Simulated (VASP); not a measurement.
# SrMg3 (Pm-3m) in VASP: a series of runs

Runs on SrMg3. Level: r2SCAN. Tasks: single point.

Program: VASP 6.6.1. These are calculated values, not measurements. Logs are shortened: lines on timing, memory, paths and dates and some standing lists are left out, and cuts for length are marked.

**1. The cell of the first run**

Symmetry: Pm-3m, No. 221, cubic system. Conventional cell: a = 5.071 Å, b = 5.071 Å, c = 5.071 Å, α = 90.00°, β = 90.00°, γ = 90.00°. Sr (site symmetry m-3m) has 12 Mg at 3.59 Å within 4.7 Å. Within 4.7 Å of Mg (site symmetry 4/mmm) lie 4 Sr at 3.59 Å and 8 Mg at 3.59 Å.

**2. Single point, r2SCAN**

Input file POSCAR:

```
SrMg3
1.0
    5.0709603455      0.0000000000      0.0000000000
    0.0000000000      5.0709603455      0.0000000000
    0.0000000000      0.0000000000      5.0709603455
Sr Mg
1 3
Direct
    0.0000000000      0.0000000000      0.0000000000
    0.5000000000      0.5000000000      0.0000000000
    0.5000000000      0.0000000000      0.5000000000
    0.0000000000      0.5000000000      0.5000000000
```

Input file INCAR.step1:

```
SYSTEM = SrMg3
PREC = Accurate
ENCUT = 520
ISMEAR = 1
SIGMA = 0.1
LREAL = .False.
LASPH = .True.
NELM = 80
NBANDS = 16
GGA = PE
ALGO = Normal
EDIFF = 1E-4
LWAVE = .True.
LCHARG = .False.
```

Input file INCAR.step2:

```
SYSTEM = SrMg3
PREC = Accurate
ENCUT = 520
EDIFF = 1E-7
ISMEAR = 1
SIGMA = 0.1
LREAL = .False.
LASPH = .True.
NELM = 80
ALGO = Normal
ISIF = 2
LWAVE = .False.
LCHARG = .False.
METAGGA = R2SCAN
LMIXTAU = .True.
NBANDS = 16
ISTART = 1
```

Input file KPOINTS:

```
Automatic mesh
0
Gamma
  5 5 5
  0 0 0
```

Potentials or basis: VASP PAW PBE potentials, release 64 (Sr_sv, Mg).

Run with:

```
cat potpaw_PBE.64/Sr_sv/POTCAR potpaw_PBE.64/Mg/POTCAR > POTCAR
cp INCAR.step1 INCAR
mpirun -np 1 vasp_std > vasp.out
cp INCAR.step2 INCAR
mpirun -np 1 vasp_std > vasp.out
```

OUTCAR:

```text
SYSTEM = SrMg3
   PREC = Accurate
   ENCUT = 520
   EDIFF = 1E-7
   ISMEAR = 1
   LREAL = .False.
   LASPH = .True.
   NELM = 80
   ISIF = 2
   METAGGA = R2SCAN
   ISTART = 1

 ion  position               nearest neighbor table
   1  0.000  0.000  0.000-   2 3.59   3 3.59   4 3.59   3 3.59   4 3.59   2 3.59   4 3.59   4 3.59
                             2 3.59   3 3.59   3 3.59   2 3.59
   2  0.500  0.500  0.000-   1 3.59   3 3.59   4 3.59   3 3.59   4 3.59   1 3.59   3 3.59   3 3.59
                             1 3.59   4 3.59   4 3.59   1 3.59
   3  0.500  0.000  0.500-   1 3.59   2 3.59   4 3.59   1 3.59   2 3.59   2 3.59   4 3.59   2 3.59
                             1 3.59   4 3.59   1 3.59   4 3.59
   4  0.000  0.500  0.500-   1 3.59   2 3.59   3 3.59   1 3.59   2 3.59   1 3.59   3 3.59   1 3.59
                             2 3.59   3 3.59   2 3.59   3 3.59

  LATTYP: Found a simple cubic cell.
 ALAT       =     5.0709603455

  Lattice vectors:

 A1 = (   5.0709603455,   0.0000000000,   0.0000000000)
 A2 = (   0.0000000000,   5.0709603455,   0.0000000000)
 A3 = (   0.0000000000,   0.0000000000,   5.0709603455)

Analysis of symmetry for initial positions (statically):
=====================================================================
 Subroutine PRICEL returns:
 Original cell was already a primitive cell.

 Routine SETGRP: Setting up the symmetry group for a
 simple cubic supercell.

 Subroutine GETGRP returns: Found 48 space group operations
 (whereof 48 operations were pure point group operations)
 out of a pool of 48 trial point group operations.

The static configuration has the point symmetry O_h .

Analysis of symmetry for dynamics (positions and initial velocities):
=====================================================================
 Subroutine PRICEL returns:
 Original cell was already a primitive cell.

 Routine SETGRP: Setting up the symmetry group for a
 simple cubic supercell.

 Subroutine GETGRP returns: Found 48 space group operations
 (whereof 48 operations were pure point group operations)
 out of a pool of 48 trial point group operations.

The dynamic configuration has the point symmetry O_h .

 Subroutine INISYM returns: Found 48 space group operations
 (whereof 48 operations are pure point group operations),
 and found     1 'primitive' translations

----------------------------------------------------------------------------------------

                                     Primitive cell

  volume of cell :     130.3979

  direct lattice vectors                    reciprocal lattice vectors
     5.070960345  0.000000000  0.000000000     0.197201305  0.000000000  0.000000000
     0.000000000  5.070960345  0.000000000     0.000000000  0.197201305  0.000000000
     0.000000000  0.000000000  5.070960345     0.000000000  0.000000000  0.197201305

  length of vectors
     5.070960345  5.070960345  5.070960345     0.197201305  0.197201305  0.197201305

  position of ions in fractional coordinates (direct lattice)
     0.000000000  0.000000000  0.000000000
     0.500000000  0.500000000  0.000000000
     0.500000000  0.000000000  0.500000000
     0.000000000  0.500000000  0.500000000

  ion indices of the primitive-cell ions
   primitive index   ion index
                 1           1
                 2           2
                 3           3
                 4           4

----------------------------------------------------------------------------------------

 KPOINTS: Automatic mesh

Automatic generation of k-mesh.
 Grid dimensions read from file:
 generate k-points for:    5    5    5

 Generating k-lattice:

  Cartesian coordinates                     Fractional coordinates (reciprocal lattice)
     0.039440261  0.000000000  0.000000000     0.200000000  0.000000000  0.000000000
     0.000000000  0.039440261  0.000000000     0.000000000  0.200000000  0.000000000
     0.000000000  0.000000000  0.039440261     0.000000000  0.000000000  0.200000000

  Length of vectors
     0.039440261  0.039440261  0.039440261

  Shift w.r.t. Gamma in fractional coordinates (k-lattice)
     0.000000000  0.000000000  0.000000000

 Subroutine IBZKPT returns following result:
 ===========================================

 Found     10 irreducible k-points:

 Following reciprocal coordinates:
            Coordinates               Weight
  0.000000  0.000000  0.000000      1.000000
  0.200000  0.000000  0.000000      6.000000
  0.400000  0.000000  0.000000      6.000000
  0.200000  0.200000  0.000000     12.000000
  0.400000  0.200000  0.000000     24.000000
  0.400000  0.400000  0.000000     12.000000
  0.200000  0.200000  0.200000      8.000000
  0.400000  0.200000  0.200000     24.000000
  0.400000  0.400000  0.200000     24.000000
  0.400000  0.400000  0.400000      8.000000
   k-points           NKPTS =     10   k-points in BZ     NKDIM =     10   number of bands    NBANDS=     16
   number of dos      NEDOS =    301   number of ions     NIONS =      4
   total plane-waves  NPLWV =  64000
   dimension x,y,z NGX =    40 NGY =   40 NGZ =   40
   dimension x,y,z NGXF=    80 NGYF=   80 NGZF=   80
   ions per type =               1   3
   NGX,Y,Z   is equivalent  to a cutoff of  13.11, 13.11, 13.11 a.u.
   NGXF,Y,Z  is equivalent  to a cutoff of  26.23, 26.23, 26.23 a.u.
 SYSTEM =  SrMg3
   PREC   = accura    normal or accurate (medium, high low for compatibility)
   ISTART =      1    job   : 0-new  1-cont  2-samecut
   ICHARG =      0    charge: 1-file 2-atom 10-const
   ISPIN  =      1    spin polarized calculation?
   LNONCOLLINEAR =      F non collinear calculations
   LSORBIT =      F    spin-orbit coupling
   LASPH  =      T    aspherical Exc in radial PAW
   ENCUT  =  520.0 eV  38.22 Ry    6.18 a.u.   9.43  9.43  9.43*2*pi/ulx,y,z
   NELM   =     80;   NELMIN=  2; NELMDL=  0     # of ELM steps
   EDIFF  = 0.1E-06   stopping-criterion for ELM
   LREAL  =      F    real-space projection
   EDIFFG = 0.1E-05   stopping-criterion for IOM
   NSW    =      0    number of steps for IOM
   IBRION =     -1    ionic relax: 0-MD 1-quasi-New 2-CG
   NFREE  =      0    steps in history (QN), initial steepest desc. (CG)
   ISIF   =      2    stress and relaxation
   ISYM   =      2    0-nonsym 1-usesym 2-fastsym
   POTIM  = 0.5000    time-step for ionic-motion
   TEBEG  =    0.0;   TEEND  =   0.0 temperature during run
   PSTRESS=    0.0 pullay stress
   NELECT =      16.0000    total number of electrons
   NUPDOWN=      -1.0000    fix difference up-down
   EMIN   =  10.00;   EMAX   =-10.00  energy-range for DOS
   EFERMI =   0.00;   METHOD = LEGACY
   ISMEAR =     1;   SIGMA  =   0.10  broadening in eV -4-tet -1-fermi 0-gaus
   EFERMI_NEDOS =   21; number of points for ismear=-14 and -15
   IALGO  =     38    algorithm
   IMIX   =      4    mixing-type and parameters
     AMIX     =   0.40;   BMIX     =  1.00
     AMIX_MAG =   1.60;   BMIX_MAG =  1.00
  volume/ion in A,a.u.               =      32.60       219.99
  Fermi-wavevector in a.u.,A,eV,Ry     =   0.813501  1.537293  9.004110  0.661783
  Thomas-Fermi vector in A             =   1.923237
   LORBIT       =      0    0 simple, 1 ext, 2 COOP (PROOUT), +10 PAW based schemes
   METAGGA = R2SCAN    functional components
   LHFCALC =     F    Hartree Fock is set to
   AEXX    =    0.0000 exact exchange contribution
   IVDW    =     0    specifies the selected vdW correction
   LEPSILON=     F    determine dielectric tensor
   LRPA    =     F    only Hartree local field effects (RPA)
 non-spin polarized calculation
 Methfessel and Paxton  Order N= 1 SIGMA  =   0.10
  energy-cutoff  :      520.00
  volume of cell :      130.40
 maximum number of plane-waves:      3541
 NGX is ok and might be reduce to    40
   NGX = 19   NGY = 19   NGZ = 19

 number of electron      15.9999999 magnetization

 Free energy of the ion-electron system (eV)
  ---------------------------------------------------
  ext. energy  EPLUGINS =         0.00000000
  ---------------------------------------------------
  free energy    TOTEN  =       -27.27065686 eV

  energy without entropy =      -27.26853760  energy(sigma->0) =      -27.26995044

 E-fermi :   1.7217     XC(G=0):  -8.3902

 val. band max:        1.6555441342   @ k =   0.4000   0.4000   0.4000
 cond. band min:       1.7692895592   @ k =   0.4000   0.2000   0.0000
 fundamental gap:      0.1137454250
 Fermi energy:         1.7216640610

 k-point     1 :       0.0000    0.0000    0.0000
  band No.  band energies     occupation
      1     -35.5210      2.00000
      2     -16.9264      2.00000
      3     -16.9264      2.00000
      4     -16.9264      2.00000
      5      -3.9854      2.00000
      6       1.1972      2.00000
[... 8 lines left out ...]
     15       6.9161      0.00000
     16       6.9161      0.00000

 k-point     2 :       0.2000    0.0000    0.0000
  band No.  band energies     occupation
      1     -35.5209      2.00000
      2     -16.9351      2.00000
      3     -16.9257      2.00000
      4     -16.9257      2.00000
      5      -3.7137      2.00000
      6      -0.0742      2.00000
[... 8 lines left out ...]
     15       5.3164      0.00000
     16       7.6836      0.00000

 k-point     3 :       0.4000    0.0000    0.0000
  band No.  band energies     occupation
      1     -35.5206      2.00000
      2     -16.9491      2.00000
      3     -16.9245      2.00000
      4     -16.9245      2.00000
      5      -2.9312      2.00000
      6      -1.6431      2.00000
[... 8 lines left out ...]
     15       5.7576      0.00000
     16       6.9779      0.00000
[... 96 lines left out ...]
 k-point     9 :       0.4000    0.4000    0.2000
  band No.  band energies     occupation
      1     -35.5200      2.00000
      2     -16.9453      2.00000
      3     -16.9450      2.00000
      4     -16.9307      2.00000
      5      -1.7855      2.00000
      6      -0.5603      2.00000
[... 8 lines left out ...]
     15       6.6333      0.00000
     16       6.8334      0.00000

 k-point    10 :       0.4000    0.4000    0.4000
  band No.  band energies     occupation
      1     -35.5197      2.00000
      2     -16.9437      2.00000
      3     -16.9434      2.00000
      4     -16.9434      2.00000
      5      -1.1535      2.00000
      6      -0.1940      2.00000
[... 8 lines left out ...]
     15       7.5415      0.00000
     16       7.5427      0.00000

------------------------ aborting loop because EDIFF is reached ----------------------------------------

  FORCE on cell =-STRESS in cart. coord.  units (eV):
  Direction    XX          YY          ZZ          XY          YZ          ZX
  --------------------------------------------------------------------------------------
  -------------------------------------------------------------------------------------
  Total       -1.4463373     -1.4463373     -1.4463373     -0.0000000     -0.0000000     -0.0000000
  in kB      -17.7709040    -17.7709040    -17.7709040     -0.0000000     -0.0000000     -0.0000000
  external PRESSURE =     -17.7709040 kB  Pullay stress =       0.0000000 kB

 VOLUME and BASIS-vectors are now :
 -----------------------------------------------------------------------------
  energy-cutoff  :      520.00
  volume of cell :      130.40
      direct lattice vectors                 reciprocal lattice vectors
     5.070960345  0.000000000  0.000000000     0.197201305  0.000000000  0.000000000
     0.000000000  5.070960345  0.000000000     0.000000000  0.197201305  0.000000000
     0.000000000  0.000000000  5.070960345     0.000000000  0.000000000  0.197201305

 POSITION                                       TOTAL-FORCE (eV/Angst)
 -----------------------------------------------------------------------------------
      0.00000      0.00000      0.00000         0.000000      0.000000      0.000000
      2.53548      2.53548      0.00000         0.000000      0.000000      0.000000
      2.53548      0.00000      2.53548         0.000000      0.000000      0.000000
      0.00000      2.53548      2.53548         0.000000      0.000000      0.000000
 -----------------------------------------------------------------------------------
    total drift:                               -0.000000     -0.000000     -0.000000

  FREE ENERGIE OF THE ION-ELECTRON SYSTEM (eV)
  ---------------------------------------------------
  free  energy   TOTEN  =       -27.2706568624 eV

  energy  without entropy=      -27.2685376002  energy(sigma->0) =      -27.26995044
```

Run time: 3.6 min. Hardware: 1 thread of AMD EPYC 7R13, shared host; peak memory 0.23 GiB.

What came out:

| Quantity | Value |
| --- | --- |
| Free energy | -27.2707 eV |
| Pressure | -1.8 GPa |
| Band gap on the k mesh | zero (bands 8 and 9 overlap by 0.88 eV) |

Caveat: the PAW data sets were made with another functional, which shifts forces and pressure a little.

**3. Single point, r2SCAN**

This run uses another cell than the first one, of 33.81 Å³/atom.

Input file POSCAR:

```
SrMg3
1.0
    5.1328074206      0.0000000000      0.0000000000
    0.0000000000      5.1328074206      0.0000000000
    0.0000000000      0.0000000000      5.1328074206
Sr Mg
1 3
Direct
    0.0000000000      0.0000000000      0.0000000000
    0.5000000000      0.5000000000      0.0000000000
    0.5000000000      0.0000000000      0.5000000000
    0.0000000000      0.5000000000      0.5000000000
```

Input file INCAR.step1:

```
PREC     = Accurate       # precision mode
ENCUT    = 520            # plane-wave cutoff, eV
ISMEAR   = 1              # smearing method
SIGMA    = 0.1            # smearing width, eV
LREAL    = F              # projectors in reciprocal space
LASPH    = T              # aspherical terms in the spheres
NELM     = 100            # most SCF steps
NBANDS   = 16             # bands
GGA      = PE             # functional
ALGO     = Normal         # electronic algorithm
EDIFF    = 1E-4           # SCF threshold, eV
LWAVE    = T              # write WAVECAR
LCHARG   = F              # write CHGCAR
```

Input file INCAR.step2:

```
PREC     = Accurate       # precision mode
ENCUT    = 520            # plane-wave cutoff, eV
EDIFF    = 1E-6           # SCF threshold, eV
ISMEAR   = 1              # smearing method
SIGMA    = 0.1            # smearing width, eV
LREAL    = F              # projectors in reciprocal space
LASPH    = T              # aspherical terms in the spheres
NELM     = 100            # most SCF steps
ALGO     = Normal         # electronic algorithm
ISIF     = 2              # what is computed and relaxed
LWAVE    = F              # write WAVECAR
LCHARG   = F              # write CHGCAR
METAGGA  = R2SCAN         # meta-GGA
LMIXTAU  = T            
NBANDS   = 16             # bands
ISTART   = 1
```

Input file KPOINTS:

```
regular mesh
0
Gamma
  5 5 5
```

Potentials or basis: VASP PAW PBE potentials, release 64 (Sr_sv, Mg).

Run with:

```
cat potpaw_PBE.64/Sr_sv/POTCAR potpaw_PBE.64/Mg/POTCAR > POTCAR
cp INCAR.step1 INCAR
mpirun -np 1 vasp_std > vasp.out
cp INCAR.step2 INCAR
mpirun -np 1 vasp_std > vasp.out
```

Wall time 3.7 min (1 thread of AMD EPYC 7R13, shared host); peak memory 0.23 GiB.

Results (log left out):

```yaml
Free_energy: -27.2070 eV
Pressure: -2.4 GPa
Band_gap_on_the_k_mesh: zero (bands 8 and 9 overlap by 0.88 eV)
```

Levels at points of the mesh, in eV from the Fermi level:
| k point | band 5 | band 6 | band 7 | band 8 | band 9 | band 10 |
| --- | --- | --- | --- | --- | --- | --- |
| (0.00, 0.00, 0.00) | -5.61 | -0.53 | -0.53 | 0.30 | 0.30 | 0.30 |

Caveat: the PAW data sets were made with another functional, which shifts forces and pressure a little.
